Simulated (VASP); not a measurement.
# CoOs (P-6m2) in VASP: a series of runs

The runs below take CoOs through single point, with PBEsol.

Program: VASP 6.6.1. These are calculated values, not measurements. Logs are shortened: lines on timing, memory, paths and dates and some standing lists are left out, and cuts for length are marked.

### 1 The cell of the first run

It takes space group P-6m2 (No. 187, hexagonal). Conventional cell: a = 2.671 Å, b = 2.671 Å, c = 4.117 Å, α = 90.00°, β = 90.00°, γ = 120.00°. Co (site symmetry -6m2) has 6 Os at 2.57 Å and 6 Co at 2.67 Å within 3.4 Å. Os (site symmetry -6m2) has 6 Co at 2.57 Å and 6 Os at 2.67 Å within 3.4 Å.

### 2 Single point, PBEsol, collinear spin, zero start

File INCAR:

```
SYSTEM = CoOs
PREC = Accurate
ENCUT = 520
EDIFF = 1E-6
ISMEAR = -1
SIGMA = 0.1
LREAL = .FALSE.
LASPH = .TRUE.
NELM = 150
ALGO = Normal
ISIF = 2
LWAVE = .FALSE.
LCHARG = .TRUE.
ISPIN = 2
MAGMOM = 0 0
LORBIT = 11
NUPDOWN = 0.0
LMAXMIX = 4
GGA = PS
LELF = .TRUE.
LVHAR = .TRUE.
NBANDS = 20
```

File KPOINTS:

```
Automatic mesh
0
G
  14 14 8
  0 0 0
```

File POSCAR:

```
CoOs
1.0
    2.6712738749      0.0000000000      0.0000000000
   -1.3356369374      2.3133910361      0.0000000000
    0.0000000000      0.0000000000      4.1165570000
Co Os
1 1
Direct
    0.6666666667      0.3333333333      0.5000000000
    0.3333333333      0.6666666667      0.0000000000
```

Potentials or basis: VASP PAW PBE potentials, release 64 (Co, Os).

The run is started by

```bash
$ cat potpaw_PBE.64/Co/POTCAR potpaw_PBE.64/Os/POTCAR > POTCAR
$ mpirun -np 1 vasp_std > vasp.out
```

OUTCAR:

```text
SYSTEM = CoOs
   PREC = Accurate
   ENCUT = 520
   EDIFF = 1E-6
   ISMEAR = -1
   LREAL = .FALSE.
   LASPH = .TRUE.
   NELM = 150
   ISIF = 2
   ISPIN = 2
   LORBIT = 11
   NUPDOWN = 0.0
   GGA = PS

 ion  position               nearest neighbor table
   1  0.667  0.333  0.500-   2 2.57   2 2.57   2 2.57   2 2.57   2 2.57   2 2.57
   2  0.333  0.667  0.000-   1 2.57   1 2.57   1 2.57   1 2.57   1 2.57   1 2.57

  LATTYP: Found a hexagonal cell.
 ALAT       =     2.6712738749
 C/A-ratio  =     1.5410464044

  Lattice vectors:

 A1 = (   2.6712738749,   0.0000000000,   0.0000000000)
 A2 = (  -1.3356369374,   2.3133910361,   0.0000000000)
 A3 = (   0.0000000000,   0.0000000000,   4.1165570000)

Analysis of symmetry for initial positions (statically):
=====================================================================
 Subroutine PRICEL returns:
 Original cell was already a primitive cell.

 Routine SETGRP: Setting up the symmetry group for a
 hexagonal supercell.

 Subroutine GETGRP returns: Found 12 space group operations
 (whereof 12 operations were pure point group operations)
 out of a pool of 24 trial point group operations.

The static configuration has the point symmetry D_3h.

Analysis of symmetry for dynamics (positions and initial velocities):
=====================================================================
 Subroutine PRICEL returns:
 Original cell was already a primitive cell.

 Routine SETGRP: Setting up the symmetry group for a
 hexagonal supercell.

 Subroutine GETGRP returns: Found 12 space group operations
 (whereof 12 operations were pure point group operations)
 out of a pool of 24 trial point group operations.

The dynamic configuration has the point symmetry D_3h.

Analysis of structural, dynamic, and magnetic symmetry:
=====================================================================
 Subroutine PRICEL returns:
 Original cell was already a primitive cell.

 Routine SETGRP: Setting up the symmetry group for a
 hexagonal supercell.

 Subroutine GETGRP returns: Found 12 space group operations
 (whereof 12 operations were pure point group operations)
 out of a pool of 24 trial point group operations.

The overall configuration has the point symmetry D_3h.

 Subroutine INISYM returns: Found 12 space group operations
 (whereof 12 operations are pure point group operations),
 and found     1 'primitive' translations

----------------------------------------------------------------------------------------

                                     Primitive cell

  volume of cell :      25.4391

  direct lattice vectors                    reciprocal lattice vectors
     2.671273875  0.000000000  0.000000000     0.374353229  0.216132937  0.000000000
    -1.335636937  2.313391036  0.000000000     0.000000000  0.432265875  0.000000000
     0.000000000  0.000000000  4.116557000     0.000000000  0.000000000  0.242921451

  length of vectors
     2.671273875  2.671273875  4.116557000     0.432265875  0.432265875  0.242921451

  position of ions in fractional coordinates (direct lattice)
     0.666666667  0.333333333  0.500000000
     0.333333333  0.666666667  0.000000000

  ion indices of the primitive-cell ions
   primitive index   ion index
                 1           1
                 2           2

----------------------------------------------------------------------------------------

 KPOINTS: Automatic mesh

Automatic generation of k-mesh.
 Grid dimensions read from file:
 generate k-points for:   14   14    8

 Generating k-lattice:

  Cartesian coordinates                     Fractional coordinates (reciprocal lattice)
     0.026739516  0.015438067  0.000000000     0.071428571  0.000000000  0.000000000
     0.000000000  0.030876134  0.000000000     0.000000000  0.071428571  0.000000000
     0.000000000  0.000000000  0.030365181     0.000000000  0.000000000  0.125000000

  Length of vectors
     0.030876134  0.030876134  0.030365181

  Shift w.r.t. Gamma in fractional coordinates (k-lattice)
     0.000000000  0.000000000  0.000000000

 Subroutine IBZKPT returns following result:
 ===========================================

 Found    120 irreducible k-points:

 Following reciprocal coordinates:
            Coordinates               Weight
  0.000000  0.000000  0.000000      1.000000
  0.071429  0.000000  0.000000      6.000000
  0.142857  0.000000  0.000000      6.000000
  0.214286  0.000000  0.000000      6.000000
  0.285714 -0.000000  0.000000      6.000000
  0.357143  0.000000  0.000000      6.000000
[... 16 lines left out ...]
  0.285714  0.285714  0.000000      6.000000
  0.357143  0.285714  0.000000      6.000000
 [... further k-points ...]
   k-points           NKPTS =    120   k-points in BZ     NKDIM =    120   number of bands    NBANDS=     20
   number of dos      NEDOS =    301   number of ions     NIONS =      2
   total plane-waves  NPLWV =  12800
   dimension x,y,z NGX =    20 NGY =   20 NGZ =   32
   dimension x,y,z NGXF=    40 NGYF=   40 NGZF=   64
   ions per type =               1   1
   NGX,Y,Z   is equivalent  to a cutoff of  12.45, 12.45, 12.92 a.u.
   NGXF,Y,Z  is equivalent  to a cutoff of  24.89, 24.89, 25.85 a.u.
 SYSTEM =  CoOs
   PREC   = accura    normal or accurate (medium, high low for compatibility)
   ISTART =      0    job   : 0-new  1-cont  2-samecut
   ICHARG =      2    charge: 1-file 2-atom 10-const
   ISPIN  =      2    spin polarized calculation?
   LNONCOLLINEAR =      F non collinear calculations
   LSORBIT =      F    spin-orbit coupling
   LASPH  =      T    aspherical Exc in radial PAW
   ENCUT  =  520.0 eV  38.22 Ry    6.18 a.u.   4.97  4.97  7.65*2*pi/ulx,y,z
   NELM   =    150;   NELMIN=  2; NELMDL= -5     # of ELM steps
   EDIFF  = 0.1E-05   stopping-criterion for ELM
   LREAL  =      F    real-space projection
   EDIFFG = 0.1E-04   stopping-criterion for IOM
   NSW    =      0    number of steps for IOM
   IBRION =     -1    ionic relax: 0-MD 1-quasi-New 2-CG
   NFREE  =      0    steps in history (QN), initial steepest desc. (CG)
   ISIF   =      2    stress and relaxation
   ISYM   =      2    0-nonsym 1-usesym 2-fastsym
   POTIM  = 0.5000    time-step for ionic-motion
   TEBEG  =    0.0;   TEEND  =   0.0 temperature during run
   PSTRESS=    0.0 pullay stress
   NELECT =      17.0000    total number of electrons
   NUPDOWN=       0.0000    fix difference up-down
   EMIN   =  10.00;   EMAX   =-10.00  energy-range for DOS
   EFERMI =   0.00;   METHOD = LEGACY
   ISMEAR =    -1;   SIGMA  =   0.10  broadening in eV -4-tet -1-fermi 0-gaus
   EFERMI_NEDOS =   21; number of points for ismear=-14 and -15
   IALGO  =     38    algorithm
   IMIX   =      4    mixing-type and parameters
     AMIX     =   0.40;   BMIX     =  1.00
     AMIX_MAG =   1.60;   BMIX_MAG =  1.00
  volume/ion in A,a.u.               =      12.72        85.84
  Fermi-wavevector in a.u.,A,eV,Ry     =   1.431278  2.704723 27.872299  2.048556
  Thomas-Fermi vector in A             =   2.551032
   LORBIT       =     11    0 simple, 1 ext, 2 COOP (PROOUT), +10 PAW based schemes
   GGA     = PS    functional components
   LHFCALC =     F    Hartree Fock is set to
   AEXX    =    0.0000 exact exchange contribution
   IVDW    =     0    specifies the selected vdW correction
   LEPSILON=     F    determine dielectric tensor
   LRPA    =     F    only Hartree local field effects (RPA)
 spin polarized calculation
  energy-cutoff  :      520.00
  volume of cell :       25.44
 maximum number of plane-waves:       703
 NGX is ok and might be reduce to    20
   NGX =  9   NGY =  9   NGZ = 15

 number of electron      17.0000002 magnetization       0.0000000

 number of electron      17.0000002 magnetization      -0.0000000

 Free energy of the ion-electron system (eV)
  ---------------------------------------------------
  ext. energy  EPLUGINS =         0.00000000
  ---------------------------------------------------
  free energy    TOTEN  =       -19.69506826 eV

  energy without entropy =      -19.59911884  energy(sigma->0) =      -19.64709355

 E-fermi :   9.2529     XC(G=0): -13.7563

 val. band max:        9.2511902638   @ k =   0.4286   0.0714   0.0000
 cond. band min:       9.2600432831   @ k =   0.2857   0.2857   0.0000
 fundamental gap:      0.0088530193
 Fermi energy:         9.2529188874

 spin component 1

 k-point     1 :       0.0000    0.0000    0.0000
  band No.  band energies     occupation
      1      -0.7584      1.00000
      2       2.9162      1.00000
      3       6.6265      1.00000
      4       6.6265      1.00000
      5       7.4018      1.00000
      6       7.8033      1.00000
[... 12 lines left out ...]
     19      33.4709      0.00000
     20      33.4712      0.00000
[... 507 lines left out ...]
 k-point    24 :       0.3571    0.2857    0.0000
  band No.  band energies     occupation
      1       4.2391      1.00000
      2       4.5347      1.00000
      3       5.0548      1.00000
      4       5.4684      1.00000
      5       5.8018      1.00000
      6       7.2301      1.00000
[... 12 lines left out ...]
     19      26.0173      0.00000
     20      38.2630      0.00000

 [... further k-points ...]

 spin component 2

 k-point     1 :       0.0000    0.0000    0.0000
  band No.  band energies     occupation
      1      -0.7584      1.00000
      2       2.9162      1.00000
      3       6.6265      1.00000
      4       6.6265      1.00000
      5       7.4018      1.00000
      6       7.8033      1.00000
[... 12 lines left out ...]
     19      33.4708      0.00000
     20      33.4712      0.00000
[... 507 lines left out ...]
 k-point    24 :       0.3571    0.2857    0.0000
  band No.  band energies     occupation
      1       4.2391      1.00000
      2       4.5347      1.00000
      3       5.0548      1.00000
      4       5.4684      1.00000
      5       5.8018      1.00000
      6       7.2301      1.00000
[... 12 lines left out ...]
     19      26.0173      0.00000
     20      38.2630      0.00000

 [... further k-points ...]
[... 5 lines left out ...]
  --------------------------------------------------------------------------------------
  -------------------------------------------------------------------------------------
  Total       -2.3298581     -2.3298581     -2.3073519     -0.0000000      0.0000000      0.0000000
  in kB     -146.7366032   -146.7366032   -145.3191413     -0.0000000      0.0000000      0.0000000
  external PRESSURE =    -146.2641159 kB  Pullay stress =       0.0000000 kB

 VOLUME and BASIS-vectors are now :
 -----------------------------------------------------------------------------
  energy-cutoff  :      520.00
  volume of cell :       25.44
      direct lattice vectors                 reciprocal lattice vectors
     2.671273875  0.000000000  0.000000000     0.374353229  0.216132937  0.000000000
    -1.335636937  2.313391036  0.000000000     0.000000000  0.432265875  0.000000000
     0.000000000  0.000000000  4.116557000     0.000000000  0.000000000  0.242921451

 POSITION                                       TOTAL-FORCE (eV/Angst)
 -----------------------------------------------------------------------------------
      1.33564      0.77113      2.05828        -0.000000      0.000000      0.000000
     -0.00000      1.54226      0.00000         0.000000     -0.000000      0.000000
 -----------------------------------------------------------------------------------
    total drift:                               -0.000000      0.000000      0.000000

  FREE ENERGIE OF THE ION-ELECTRON SYSTEM (eV)
  ---------------------------------------------------
  free  energy   TOTEN  =       -19.6950682571 eV

  energy  without entropy=      -19.5991188442  energy(sigma->0) =      -19.64709355

 total charge

# of ion       s       p       d       tot
------------------------------------------
    1        0.449   0.528   7.298   8.275
    2        0.689   0.743   5.984   7.416
--------------------------------------------------
tot          1.138   1.272  13.282  15.691

 magnetization (x)

# of ion       s       p       d       tot
------------------------------------------
    1        0.000   0.000  -0.000   0.000
    2       -0.000   0.000  -0.000  -0.000
--------------------------------------------------
tot         -0.000   0.000  -0.000   0.000
```

Run time: 1.9 min. Hardware: 1 thread of Intel Xeon Platinum 8259CL at 2.50GHz (Skylake/Cascade Lake), shared host; peak memory 0.22 GiB.

What came out:

- Free energy: -19.6951 eV
- Pressure: -14.6 GPa
- Net moment: 0.00 μB per cell
- Valence electrons inside the program's atomic spheres: Co 8.28; Os 7.42

Caveat: the PAW data sets were made with another functional, which shifts forces and pressure a little; spin-orbit coupling is left out, which moves the levels of the heavy elements; the total moment is fixed, so each spin has its own Fermi level.

### 3 Single point, PBEsol, collinear spin, ferromagnetic start

File INCAR:

```
SYSTEM = CoOs
PREC = Accurate
ENCUT = 520
EDIFF = 1E-6
ISMEAR = -1
SIGMA = 0.1
LREAL = .False.
LASPH = .True.
NELM = 150
ALGO = Normal
ISIF = 2
LWAVE = .False.
LCHARG = .True.
ISPIN = 2
MAGMOM = 2 0
LORBIT = 11
LMAXMIX = 4
GGA = PS
LELF = .True.
LVHAR = .True.
NBANDS = 20
```

File KPOINTS:

```
Automatic mesh
0
Gamma
  14 14 8
  0 0 0
```

POSCAR is that of step 2.

Potentials or basis: VASP PAW PBE potentials, release 64 (Co, Os).

The run is started by

```bash
$ cat potpaw_PBE.64/Co/POTCAR potpaw_PBE.64/Os/POTCAR > POTCAR
$ mpirun -np 1 vasp_std > vasp.out
```

It took 1.8 min on 1 thread of Intel Xeon Platinum 8259CL at 2.50GHz (Skylake/Cascade Lake), shared host; peak memory 0.22 GiB.

Results (log left out):

- Free energy: -19.7099 eV
- Pressure: -12.8 GPa
- Net moment: 0.77 μB per cell
- Site moments: Co +0.80; Os -0.02 μB
- Valence electrons inside the program's atomic spheres: Co 8.27; Os 7.42

Stress tensor (GPa, compression positive):
```
-12.70   0.00   0.00
  0.00 -12.70   0.00
  0.00   0.00 -12.93
```

Levels at points of the mesh, in eV from the Fermi level:
Spin up:
| k point | band 5 | band 6 | band 7 | band 8 | band 9 | band 10 | band 11 | band 12 | band 13 | band 14 |
| --- | --- | --- | --- | --- | --- | --- | --- | --- | --- | --- |
| (0.00, 0.00, 0.00) | -2.22 | -1.87 | -1.87 | -1.74 | -1.74 | 0.34 | 1.10 | 1.10 | 8.59 | 15.51 |
| (0.50, 0.00, 0.00) | -2.64 | -2.09 | -1.75 | -0.58 | 1.21 | 1.70 | 2.93 | 5.87 | 9.52 | 9.69 |
| (0.00, 0.00, 0.50) | -3.04 | -2.63 | -2.34 | -2.34 | -0.67 | -0.67 | 1.01 | 1.01 | 13.65 | 15.25 |
| (0.50, 0.00, 0.50) | -1.65 | -1.01 | -0.91 | -0.37 | 0.19 | 1.47 | 2.45 | 2.95 | 8.43 | 8.94 |
Spin down:
| k point | band 6 | band 7 | band 8 | band 9 | band 10 | band 11 |
| --- | --- | --- | --- | --- | --- | --- |
| (0.00, 0.00, 0.00) | -1.22 | -1.22 | -1.10 | -1.10 | 0.33 | 1.23 |
| (0.50, 0.00, 0.00) | -1.63 | -1.07 | 0.35 | 1.52 | 2.28 | 2.95 |
| (0.00, 0.00, 0.50) | -1.81 | -1.67 | -1.67 | -0.10 | -0.10 | 1.15 |
| (0.50, 0.00, 0.50) | -0.81 | -0.40 | 0.28 | 0.43 | 1.81 | 2.67 |

Caveat: the PAW data sets were made with another functional, which shifts forces and pressure a little; spin-orbit coupling is left out, which moves the levels of the heavy elements.

### 4 Single point, PBEsol, collinear spin, ferromagnetic start

File INCAR:

```
PREC = Accurate
ENCUT = 520
EDIFF = 1E-6
ISMEAR = -1
SIGMA = 0.1
LREAL = False
LASPH = True
NELM = 150
ALGO = Normal
ISIF = 2
LWAVE = False
LCHARG = False
ISPIN = 2
MAGMOM = 0.16 0
LORBIT = 11
NUPDOWN = 0.16
LMAXMIX = 4
GGA = PS
NBANDS = 20
```

File KPOINTS:

```
Automatic mesh
0
Gamma
  14 14 8
```

POSCAR is that of step 3.

The run is started by

```bash
$ cat potpaw_PBE.64/Co/POTCAR potpaw_PBE.64/Os/POTCAR > POTCAR
$ mpirun -np 1 vasp_std > vasp.out
```

It took 95 s on 1 thread of Intel Xeon Platinum 8259CL at 2.50GHz (Skylake/Cascade Lake), shared host; peak memory 0.22 GiB.

It converged, with:

```yaml
Free_energy: -19.6965 eV
Pressure: -14.5 GPa
Net_moment: 0.16 μB per cell
Site_moments: Co +0.19; Os -0.03 μB
Valence_electrons_inside_the_program's_atomic_spheres: Co 8.28; Os 7.42
```

Stress tensor (GPa, compression positive):
```
-14.54   0.00   0.00
  0.00 -14.54   0.00
  0.00   0.00 -14.40
```

Caveat: the PAW data sets were made with another functional, which shifts forces and pressure a little; spin-orbit coupling is left out, which moves the levels of the heavy elements; the total moment is fixed, so each spin has its own Fermi level.

### 5 Overview

| spin | fixed moment (μB) | pressure (GPa) | moment (μB) |
| --- | --- | --- | --- |
| collinear, zero start | 0.0 | -14.6 | 0.00 |
| collinear, ferromagnetic start | - | -12.8 | 0.77 |
| collinear, ferromagnetic start | 0.16 | -14.5 | 0.16 |

Alike in all rows: task single point; level PBEsol; potentials or basis VASP PAW PBE potentials, release 64 (Co, Os); cell as given; k mesh 14 × 14 × 8; cutoff (eV) 520; smearing fermi-dirac 0.1 eV.

Caveats: the PAW data sets were made with another functional, which shifts forces and pressure a little; spin-orbit coupling is left out, which moves the levels of the heavy elements; the total moment is fixed, so each spin has its own Fermi level (some runs).

Absolute energies hang on the potentials; compare differences alone.
